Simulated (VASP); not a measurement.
# Mg8Al16C15 (a cell with a defect) in VASP: single point with HSE06

Aim: the single point of Mg8Al16C15 (a cell with a defect) with HSE06.

Program: VASP 6.6.1. These are calculated values, not measurements. Logs are shortened: lines on timing, memory, paths and dates and some standing lists are left out, and cuts for length are marked.

## Step 1: The cell of the first run

The cell holds a defect, 39 atoms: a = 6.694 Å, b = 6.694 Å, c = 11.411 Å, α = 90.00°, β = 90.00°, γ = 120.00°.

## Step 2: Single point, HSE06

Contents of POSCAR:

```
Mg8Al16C15
1.0
    6.6939577712      0.0000000000      0.0000000000
   -3.3469788856      5.7971374817      0.0000000000
    0.0000000000      0.0000000000     11.4105528749
Mg Al C
8 16 15
Direct
   -0.0006625878     -0.0003543749     -0.0070732661
   -0.0005524979     -0.0001888865      0.5086044031
   -0.0096446763      0.4951658838     -0.0081026773
   -0.0070780242      0.4964925479      0.5098791155
    0.5038934711      0.0088209688     -0.0080853099
    0.5025832175      0.0060938620      0.5098705596
    0.5038541375      0.4951300936     -0.0080731210
    0.5026203810      0.4964762535      0.5098661105
    0.3341870431      0.1670836865      0.1708181855
    0.1639328621      0.3287875050      0.3201132083
    0.3286185984      0.1643502353      0.6798833700
    0.1650645144      0.3311592628      0.8226988185
    0.3327168088      0.6663500132      0.1624140258
    0.1639401819      0.8351441779      0.3201020430
    0.3326546742      0.6663678941      0.6722241593
    0.1651018914      0.8339866707      0.8226949831
    0.8319787973      0.1670989071      0.1708224704
    0.6660434101      0.3329893479      0.3240096196
    0.8346944708      0.1643423898      0.6798989298
    0.6660308201      0.3330864324      0.8229398200
    0.8319719867      0.6648086347      0.1708285287
    0.6704162045      0.8351929036      0.3201076597
    0.8347447317      0.6705357276      0.6798688022
    0.6678205549      0.8339699829      0.8227006127
    0.1650362855      0.3309897776      0.1387225259
    0.3371699596      0.1685722031      0.3634094447
    0.1635016499      0.3280557977      0.6419698351
    0.3353145833      0.1676917496      0.8621239127
    0.1650297889      0.8340295192      0.1387006142
    0.1635389442      0.8355538187      0.6419567636
    0.3326250437      0.6663308645      0.8565584918
    0.6660165524      0.3329623319      0.1429217262
    0.8304951892      0.1685854982      0.3634027949
    0.6660438811      0.3331217588      0.6427899875
    0.8313472765      0.1676653193      0.8621371747
    0.6680956472      0.8340158422      0.1387623975
    0.8305307999      0.6618926729      0.3633860439
    0.6709503215      0.8355494270      0.6419634268
    0.8313928169      0.6638345669      0.8621445699
```

Contents of INCAR.step1:

```
PREC = Accurate ; ENCUT = 520
EDIFF = 1E-5 ; ISMEAR = -1
SIGMA = 0.01 ; LREAL = Auto
LASPH = T ; NELM = 100
ALGO = Normal ; ISIF = 2
LWAVE = T ; LCHARG = F
GGA = PE ; NBANDS = 87
LUSENCCL = F
```

Contents of INCAR.step2:

```
PREC = Accurate ; ENCUT = 520
EDIFF = 1E-6 ; ISMEAR = -1
SIGMA = 0.01 ; LREAL = Auto
LASPH = T ; NELM = 100
ALGO = Normal ; ISIF = 2
LWAVE = F ; LCHARG = F
GGA = PE ; LHFCALC = T
HFSCREEN = 0.2079 ; PRECFOCK = Fast
ISTART = 1 ; NBANDS = 87
LUSENCCL = F
```

Contents of KPOINTS:

```
regular mesh
0
Gamma
  1 1 1
```

Potentials or basis: VASP PAW PBE potentials, release 64 (Mg, Al, C).

The run is started by

```console
> cat potpaw_PBE.64/Mg/POTCAR potpaw_PBE.64/Al/POTCAR potpaw_PBE.64/C/POTCAR > POTCAR
> cp INCAR.step1 INCAR
> mpirun -np 1 vasp_gam > vasp.out
> cp INCAR.step2 INCAR
> mpirun -np 1 vasp_gam > vasp.out
```

OUTCAR:

```text
PREC = Accurate
   ENCUT = 520
   EDIFF = 1E-6
   ISMEAR = -1
   LREAL = Auto
   LASPH = T
   NELM = 100
   ISIF = 2
   GGA = PE
   LHFCALC = T
   HFSCREEN = 0.2079
   PRECFOCK = Fast
   ISTART = 1

 ion  position               nearest neighbor table
   1  0.999  1.000  0.993-  39 2.45  28 2.45  35 2.45  29 2.54  36 2.54  25 2.54  16 2.73  24 2.73
                            12 2.73  17 2.81   9 2.81  21 2.81   5 3.35   3 3.35   7 3.35   7 3.35
   2  0.999  1.000  0.509-  27 2.44  30 2.44  38 2.44  26 2.56  33 2.56  37 2.57  11 2.73  23 2.73
                            19 2.73  10 2.87  22 2.87  14 2.88   8 3.35   4 3.35   6 3.35   6 3.35
   3  0.990  0.495  0.992-  35 2.41  39 2.41  31 2.51  32 2.55  29 2.58  25 2.58  20 2.69  12 2.75
                            16 2.75  13 2.78  21 2.79  17 2.79   5 3.26   7 3.26   1 3.35   1 3.35
   4  0.993  0.496  0.510-  34 2.43  27 2.48  30 2.48  37 2.53  33 2.53  15 2.70  19 2.73  23 2.73
                            18 2.84  14 2.92  10 2.92   8 3.28   6 3.28   2 3.35   2 3.35   6 3.41
   5  0.504  0.009  0.992-  35 2.41  28 2.41  31 2.52  32 2.55  29 2.58  36 2.58  20 2.69  24 2.75
                            16 2.75  13 2.78   9 2.79  17 2.79   7 3.26   3 3.26   1 3.35   1 3.35
   6  0.503  0.006  0.510-  34 2.43  38 2.48  30 2.48  26 2.53  33 2.53  15 2.70  19 2.73  11 2.73
                            18 2.84  14 2.92  22 2.92   8 3.28   4 3.28   2 3.35   2 3.35   4 3.41
   7  0.504  0.495  0.992-  28 2.41  39 2.41  31 2.52  32 2.55  25 2.58  36 2.58  20 2.69  12 2.75
                            24 2.75  13 2.78   9 2.79  21 2.79   5 3.26   3 3.26   1 3.35   1 3.35
   8  0.503  0.496  0.510-  34 2.43  38 2.48  27 2.48  26 2.53  37 2.53  15 2.70  23 2.73  11 2.73
                            18 2.84  10 2.92  22 2.92   4 3.28   6 3.28   2 3.35   2 3.35   6 3.41
   9  0.334  0.167  0.171-  32 1.95  25 1.97  29 1.97  26 2.20  14 2.57  10 2.57  18 2.60   5 2.79
                             7 2.79   1 2.81  21 3.33  17 3.33  13 3.35  13 3.35  17 3.36  21 3.36
  10  0.164  0.329  0.320-  33 2.00  26 2.00  25 2.07  17 2.57   9 2.57  13 2.66   2 2.87   8 2.92
                             4 2.92  22 3.30  14 3.30  18 3.35  18 3.35
  11  0.329  0.164  0.680-  30 1.95  27 1.95  34 2.00  28 2.08  16 2.51  12 2.51  20 2.55   2 2.73
                             8 2.73   6 2.73  23 3.31  19 3.31  15 3.35  15 3.35
  12  0.165  0.331  0.823-  31 1.98  28 1.99  35 1.99  27 2.06  19 2.51  11 2.51  15 2.59   1 2.73
                             3 2.75   7 2.75  16 3.33  24 3.33  20 3.35  20 3.35
  13  0.333  0.666  0.162-  25 1.96  36 1.96  29 1.96  14 2.66  10 2.66  22 2.66   7 2.78   3 2.78
                             5 2.78  21 3.35  17 3.35   9 3.35   9 3.35  17 3.35  21 3.35
  14  0.164  0.835  0.320-  37 2.00  26 2.00  29 2.07   9 2.57  21 2.57  13 2.66   2 2.88   6 2.92
                             4 2.92  22 3.30  10 3.30  18 3.35  18 3.35
  15  0.333  0.666  0.672-  38 1.99  30 1.99  27 1.99  31 2.10  16 2.59  24 2.59  12 2.59   4 2.70
                             6 2.70   8 2.70  19 3.35  23 3.35  11 3.35  11 3.35  23 3.35  19 3.35
  16  0.165  0.834  0.823-  31 1.98  28 1.99  39 1.99  30 2.06  11 2.51  23 2.51  15 2.59   1 2.73
                             3 2.75   5 2.75  12 3.33  24 3.33  20 3.35  20 3.35
  17  0.832  0.167  0.171-  32 1.95  25 1.97  36 1.97  33 2.20  22 2.57  10 2.57  18 2.60   5 2.79
                             3 2.79   1 2.81  21 3.33   9 3.33  13 3.35  13 3.35   9 3.36  21 3.36
  18  0.666  0.333  0.324-  33 1.96  26 1.96  37 1.96  32 2.07  21 2.60  17 2.60   9 2.60   6 2.84
                             4 2.84   8 2.84  14 3.35  22 3.35  10 3.35  10 3.35  22 3.35  14 3.35
  19  0.835  0.164  0.680-  38 1.95  27 1.95  34 2.00  35 2.08  12 2.51  24 2.51  20 2.55   2 2.73
                             6 2.73   4 2.73  23 3.31  11 3.31  15 3.35  15 3.35
  20  0.666  0.333  0.823-  28 1.97  35 1.97  39 1.97  34 2.06  19 2.55  11 2.55  23 2.55   7 2.69
                             5 2.69   3 2.69  16 3.35  24 3.35  12 3.35  12 3.35  24 3.35  16 3.35
  21  0.832  0.665  0.171-  32 1.95  29 1.97  36 1.97  37 2.20  22 2.57  14 2.57  18 2.60   3 2.79
                             7 2.79   1 2.81  17 3.33   9 3.33  13 3.35  13 3.35   9 3.36  17 3.36
  22  0.670  0.835  0.320-  33 2.00  37 2.00  36 2.07  17 2.57  21 2.57  13 2.66   2 2.87   8 2.92
[... 6 lines left out ...]
  26  0.337  0.169  0.363-  18 1.96  14 2.00  10 2.00   9 2.20   6 2.53   8 2.53   2 2.56
  27  0.164  0.328  0.642-  19 1.95  11 1.95  15 1.99  12 2.06   2 2.44   4 2.48   8 2.48
  28  0.335  0.168  0.862-  20 1.97  16 1.99  12 1.99  11 2.08   5 2.41   7 2.41   1 2.45
  29  0.165  0.834  0.139-  13 1.96   9 1.97  21 1.97  14 2.07   1 2.54   5 2.58   3 2.58
  30  0.164  0.836  0.642-  23 1.95  11 1.95  15 1.99  16 2.06   2 2.44   6 2.48   4 2.48
  31  0.333  0.666  0.857-  12 1.98  16 1.98  24 1.98  15 2.10   3 2.51   7 2.52   5 2.52
  32  0.666  0.333  0.143-  17 1.95   9 1.95  21 1.95  18 2.07   5 2.55   7 2.55   3 2.55
  33  0.830  0.169  0.363-  18 1.96  22 2.00  10 2.00  17 2.20   6 2.53   4 2.53   2 2.56
  34  0.666  0.333  0.643-  23 2.00  11 2.00  19 2.00  20 2.06   8 2.43   4 2.43   6 2.43
  35  0.831  0.168  0.862-  20 1.97  24 1.99  12 1.99  19 2.08   5 2.41   3 2.41   1 2.45
  36  0.668  0.834  0.139-  13 1.96  17 1.97  21 1.97  22 2.07   1 2.54   7 2.58   5 2.58
  37  0.831  0.662  0.363-  18 1.96  14 2.00  22 2.00  21 2.20   4 2.53   8 2.53   2 2.57
  38  0.671  0.836  0.642-  19 1.95  23 1.95  15 1.99  24 2.06   2 2.44   6 2.48   8 2.48
  39  0.831  0.664  0.862-  20 1.97  24 1.99  16 1.99  23 2.08   7 2.41   3 2.41   1 2.45

  LATTYP: Found a hexagonal cell.
 ALAT       =     6.6939577712
 C/A-ratio  =     1.7046048489

  Lattice vectors:

 A1 = (   6.6939577712,   0.0000000000,   0.0000000000)
 A2 = (  -3.3469788856,   5.7971374817,   0.0000000000)
 A3 = (   0.0000000000,   0.0000000000,  11.4105528749)
[... 165 lines left out ...]
   NGX,Y,Z   is equivalent  to a cutoff of  12.42, 12.42, 13.11 a.u.
   NGXF,Y,Z  is equivalent  to a cutoff of  24.84, 24.84, 26.23 a.u.
 SYSTEM =  unknown system
   PREC   = accura    normal or accurate (medium, high low for compatibility)
   ISTART =      1    job   : 0-new  1-cont  2-samecut
   ICHARG =      0    charge: 1-file 2-atom 10-const
   ISPIN  =      1    spin polarized calculation?
   LNONCOLLINEAR =      F non collinear calculations
   LSORBIT =      F    spin-orbit coupling
   LASPH  =      T    aspherical Exc in radial PAW
   ENCUT  =  520.0 eV  38.22 Ry    6.18 a.u.  12.45 12.45 21.22*2*pi/ulx,y,z
   NELM   =    100;   NELMIN=  2; NELMDL=  0     # of ELM steps
   EDIFF  = 0.1E-05   stopping-criterion for ELM
   LREAL  =      T    real-space projection
   EDIFFG = 0.1E-04   stopping-criterion for IOM
   NSW    =      0    number of steps for IOM
   IBRION =     -1    ionic relax: 0-MD 1-quasi-New 2-CG
   NFREE  =      0    steps in history (QN), initial steepest desc. (CG)
   ISIF   =      2    stress and relaxation
   ISYM   =      3    0-nonsym 1-usesym 2-fastsym
   POTIM  = 0.5000    time-step for ionic-motion
   TEBEG  =    0.0;   TEEND  =   0.0 temperature during run
   PSTRESS=    0.0 pullay stress
   NELECT =     124.0000    total number of electrons
   NUPDOWN=      -1.0000    fix difference up-down
   EMIN   =  10.00;   EMAX   =-10.00  energy-range for DOS
   EFERMI =   0.00;   METHOD = LEGACY
   ISMEAR =    -1;   SIGMA  =   0.01  broadening in eV -4-tet -1-fermi 0-gaus
   EFERMI_NEDOS =   21; number of points for ismear=-14 and -15
   IALGO  =     38    algorithm
   IMIX   =      1    mixing-type and parameters
     AMIX     =   0.40;   BMIX     =  1.00
     AMIX_MAG =   1.60;   BMIX_MAG =  1.00
  volume/ion in A,a.u.               =      11.35        76.62
  Fermi-wavevector in a.u.,A,eV,Ry     =   1.071061  2.024012 15.608225  1.147172
  Thomas-Fermi vector in A             =   2.206790
   LORBIT       =      0    0 simple, 1 ext, 2 COOP (PROOUT), +10 PAW based schemes
   GGA     = PE    functional components
   LHFCALC =     T    Hartree Fock is set to
   PRECFOCK=fast      Normal, Fast or Accurate (Low or Medium for compatibility)
   ENCUT4O =  -1.0   cutoff for four orbital integrals eV
   NKREDX  =     1    reduce k-point grid by
   NKREDY  =     1    reduce k-point grid by
   NKREDZ  =     1    reduce k-point grid by
   AEXX    =    0.2500 exact exchange contribution
   HFSCREEN=    0.2079 screening length (either q_TF or 0.3 A-1)
   HFSCREENC=   0.2079 screening length for correlation (either q_TF or 0.3 A-1)
   ENCUTFOCK=  -1.0 apply spherical cutoff to Coloumb kernel
   IVDW    =     0    specifies the selected vdW correction
   LEPSILON=     F    determine dielectric tensor
   LRPA    =     F    only Hartree local field effects (RPA)
 non-spin polarized calculation
  energy-cutoff  :      520.00
  volume of cell :      442.80
 maximum number of plane-waves:      5980
 NGX is ok and might be reduce to    50
  NGX = 28; NGY = 28; NGZ = 48

 number of electron     123.9999998 magnetization

 Free energy of the ion-electron system (eV)
  ---------------------------------------------------
  ext. energy  EPLUGINS =         0.00000000
  ---------------------------------------------------
  free energy    TOTEN  =      -229.13390955 eV

  energy without entropy =     -229.13390955  energy(sigma->0) =     -229.13390955

 E-fermi :   8.1984     XC(G=0):  -8.8671

 val. band max:        7.9105976996   @ k =   0.0000   0.0000   0.0000
 cond. band min:       9.2949676570   @ k =   0.0000   0.0000   0.0000
 fundamental gap:      1.3843699574
 Fermi energy:         8.1983671495

 k-point     1 :       0.0000    0.0000    0.0000
  band No.  band energies     occupation
      1      -8.4898      2.00000
      2      -8.1301      2.00000
      3      -6.4917      2.00000
      4      -5.8772      2.00000
      5      -5.8770      2.00000
      6      -5.6662      2.00000
[... 66 lines left out ...]
     73      11.2763      0.00000
     74      11.3284      0.00000
 [bands above 74 left out]

------------------------ aborting loop because EDIFF is reached ----------------------------------------

  FORCE on cell =-STRESS in cart. coord.  units (eV):
  Direction    XX          YY          ZZ          XY          YZ          ZX
  --------------------------------------------------------------------------------------
  -------------------------------------------------------------------------------------
  Total       20.4765837     20.4742922     12.0669236     -0.0094553     -0.0046787     -0.0053777
  in kB       74.0908928     74.0826013     43.6620267     -0.0342123     -0.0169290     -0.0194582
  external PRESSURE =      63.9451736 kB  Pullay stress =       0.0000000 kB

 VOLUME and BASIS-vectors are now :
 -----------------------------------------------------------------------------
  energy-cutoff  :      520.00
  volume of cell :      442.80
      direct lattice vectors                 reciprocal lattice vectors
     6.693957771  0.000000000  0.000000000     0.149388454  0.086249464 -0.000000000
    -3.346978886  5.797137482  0.000000000     0.000000000  0.172498928  0.000000000
     0.000000000  0.000000000 11.410552875     0.000000000 -0.000000000  0.087638172

 POSITION                                       TOTAL-FORCE (eV/Angst)
 -----------------------------------------------------------------------------------
      3.34373      5.79508     11.32984        -0.000347     -0.000197      0.049807
      3.34391      5.79604      5.80346        -0.000605     -0.000910     -0.044510
      4.97209      2.87054     11.31810         0.030179      0.019044      0.046599
      4.98483      2.87824      5.81800         0.042751      0.025061     -0.044709
      3.34352      0.05114     11.31830        -0.000340     -0.037186      0.046967
      3.34387      0.03533      5.81790        -0.000546     -0.049504     -0.044137
[... 31 lines left out ...]
      1.69475      4.84379      7.32516         0.034112      0.018820     -0.062916
      3.34347      3.84834      9.83755        -0.001082     -0.044370      0.112227
 -----------------------------------------------------------------------------------
    total drift:                                0.018057      0.005306      0.030183

  FREE ENERGIE OF THE ION-ELECTRON SYSTEM (eV)
  ---------------------------------------------------
  free  energy   TOTEN  =      -229.1339095522 eV

  energy  without entropy=     -229.1339095522  energy(sigma->0) =     -229.13390955
```

Wall time 3.2 min (1 × NVIDIA H100 80GB with 1 thread of AMD EPYC 7R13 (Zen 3), shared host); peak memory 1.4 GiB.

Results:

```yaml
Free_energy: -229.1339 eV
Pressure: 6.4 GPa
Largest_force: 0.178 eV/Å
Band_gap_on_the_k_mesh: 1.38 eV
```

Forces on the atoms (eV/Å):
```
Mg   0.000  0.000  0.050
Mg  -0.001 -0.001 -0.045
Mg   0.030  0.019  0.047
Mg   0.043  0.025 -0.045
Mg   0.000 -0.037  0.047
Mg  -0.001 -0.050 -0.044
Mg  -0.032  0.019  0.045
Mg  -0.045  0.026 -0.044
Al  -0.035 -0.020  0.009
Al   0.001  0.142  0.019
Al  -0.001  0.001 -0.020
Al   0.002  0.044  0.012
Al  -0.001  0.001  0.115
Al   0.123 -0.071  0.021
Al   0.001 -0.002 -0.074
Al   0.038 -0.022  0.013
Al   0.033 -0.021  0.009
Al  -0.001  0.001  0.021
Al   0.003  0.000 -0.022
Al  -0.001  0.002 -0.006
Al  -0.002  0.039  0.009
Al  -0.124 -0.072  0.020
Al   0.000  0.000 -0.017
Al  -0.037 -0.024  0.012
C   -0.002 -0.022 -0.176
C    0.015  0.010  0.129
C    0.000 -0.038 -0.066
C    0.037  0.021  0.113
C   -0.021  0.010 -0.175
C   -0.031  0.018 -0.065
C    0.001  0.001  0.162
C    0.002  0.002 -0.168
C   -0.015  0.012  0.128
C    0.004 -0.001 -0.127
C   -0.037  0.021  0.114
C    0.022  0.013 -0.175
C    0.000 -0.023  0.127
C    0.034  0.019 -0.063
C   -0.001 -0.044  0.112
```

Stress tensor (GPa, compression positive):
```
7.41 0.00 0.00
0.00 7.41 0.00
0.00 0.00 4.37
```

Caveat: the k points lie up to 1.08 Å⁻¹ apart; the PAW data sets were made with another functional, which shifts forces and pressure a little.
